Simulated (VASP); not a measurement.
Write the native input for VASP 6.6.1 that does the following.

```yaml
Task: single point
Functional: r2SCAN
Potentials_or_basis: VASP PAW PBE potentials, release 64 (La, Ir)
Cutoff: 520 eV
k_mesh: 7 × 7 × 7
Occupations: fermi-dirac, width 0.1 eV
Spin: no spin polarisation
Dipole_correction: no
Further_INCAR_settings: ALGO = Normal; EDIFF = 1e-07; NBANDS = 38
```

LaIr2:

```xyz
6
Lattice="0.0000 3.8014 3.8014 3.8014 0.0000 3.8014 3.8014 3.8014 0.0000" Properties=species:S:1:pos:R:3 pbc="T T T"
La    0.0000    0.0000    0.0000
La    1.9007    1.9007    1.9007
Ir    4.7517    4.7517    4.7517
Ir    4.7517    2.8510    2.8510
Ir    2.8510    2.8510    4.7517
Ir    2.8510    4.7517    2.8510
```

These files were run (other wordings do the same):

POSCAR

```
LaIr2
1.0
    0.0000000000      3.8013868381      3.8013868381
    3.8013868381      0.0000000000      3.8013868381
    3.8013868381      3.8013868381      0.0000000000
La Ir
2 4
Direct
    0.0000000000      0.0000000000      0.0000000000
    0.2500000000      0.2500000000      0.2500000000
    0.6250000000      0.6250000000      0.6250000000
    0.1250000000      0.6250000000      0.6250000000
    0.6250000000      0.6250000000      0.1250000000
    0.6250000000      0.1250000000      0.6250000000
```

INCAR.step1

```
PREC = Accurate
ENCUT = 520
ISMEAR = -1
SIGMA = 0.1
LREAL = F
LASPH = T
NELM = 100
NBANDS = 38
GGA = PE
ALGO = Normal
EDIFF = 1E-4
LWAVE = T
LCHARG = F
```

INCAR.step2

```
PREC = Accurate
ENCUT = 520
EDIFF = 1E-7
ISMEAR = -1
SIGMA = 0.1
LREAL = F
LASPH = T
NELM = 100
ALGO = Normal
ISIF = 2
LWAVE = F
LCHARG = F
METAGGA = R2SCAN
LMIXTAU = T
NBANDS = 38
ISTART = 1
```

KPOINTS

```
regular mesh
0
Gamma
  7 7 7
```

Potentials or basis: VASP PAW PBE potentials, release 64 (La, Ir).

Command:

```console
$ cat potpaw_PBE.64/La/POTCAR potpaw_PBE.64/Ir/POTCAR > POTCAR
$ cp INCAR.step1 INCAR
$ mpirun -np 1 vasp_std > vasp.out
$ cp INCAR.step2 INCAR
$ mpirun -np 1 vasp_std > vasp.out
```

Results of the run:

The pressure is 8.6 GPa and the band gap on the k mesh is zero (band 29 reaches 11.16 eV, above the bottom of band 30 at 10.03 eV).

Caveat: the PAW data sets were made with another functional, which shifts forces and pressure a little; spin-orbit coupling is left out, which moves the levels of the heavy elements.

It took 12 min on 1 thread of Oxide Virtual Turin-like Processor, with other jobs on the host, peak memory 0.28 GiB.
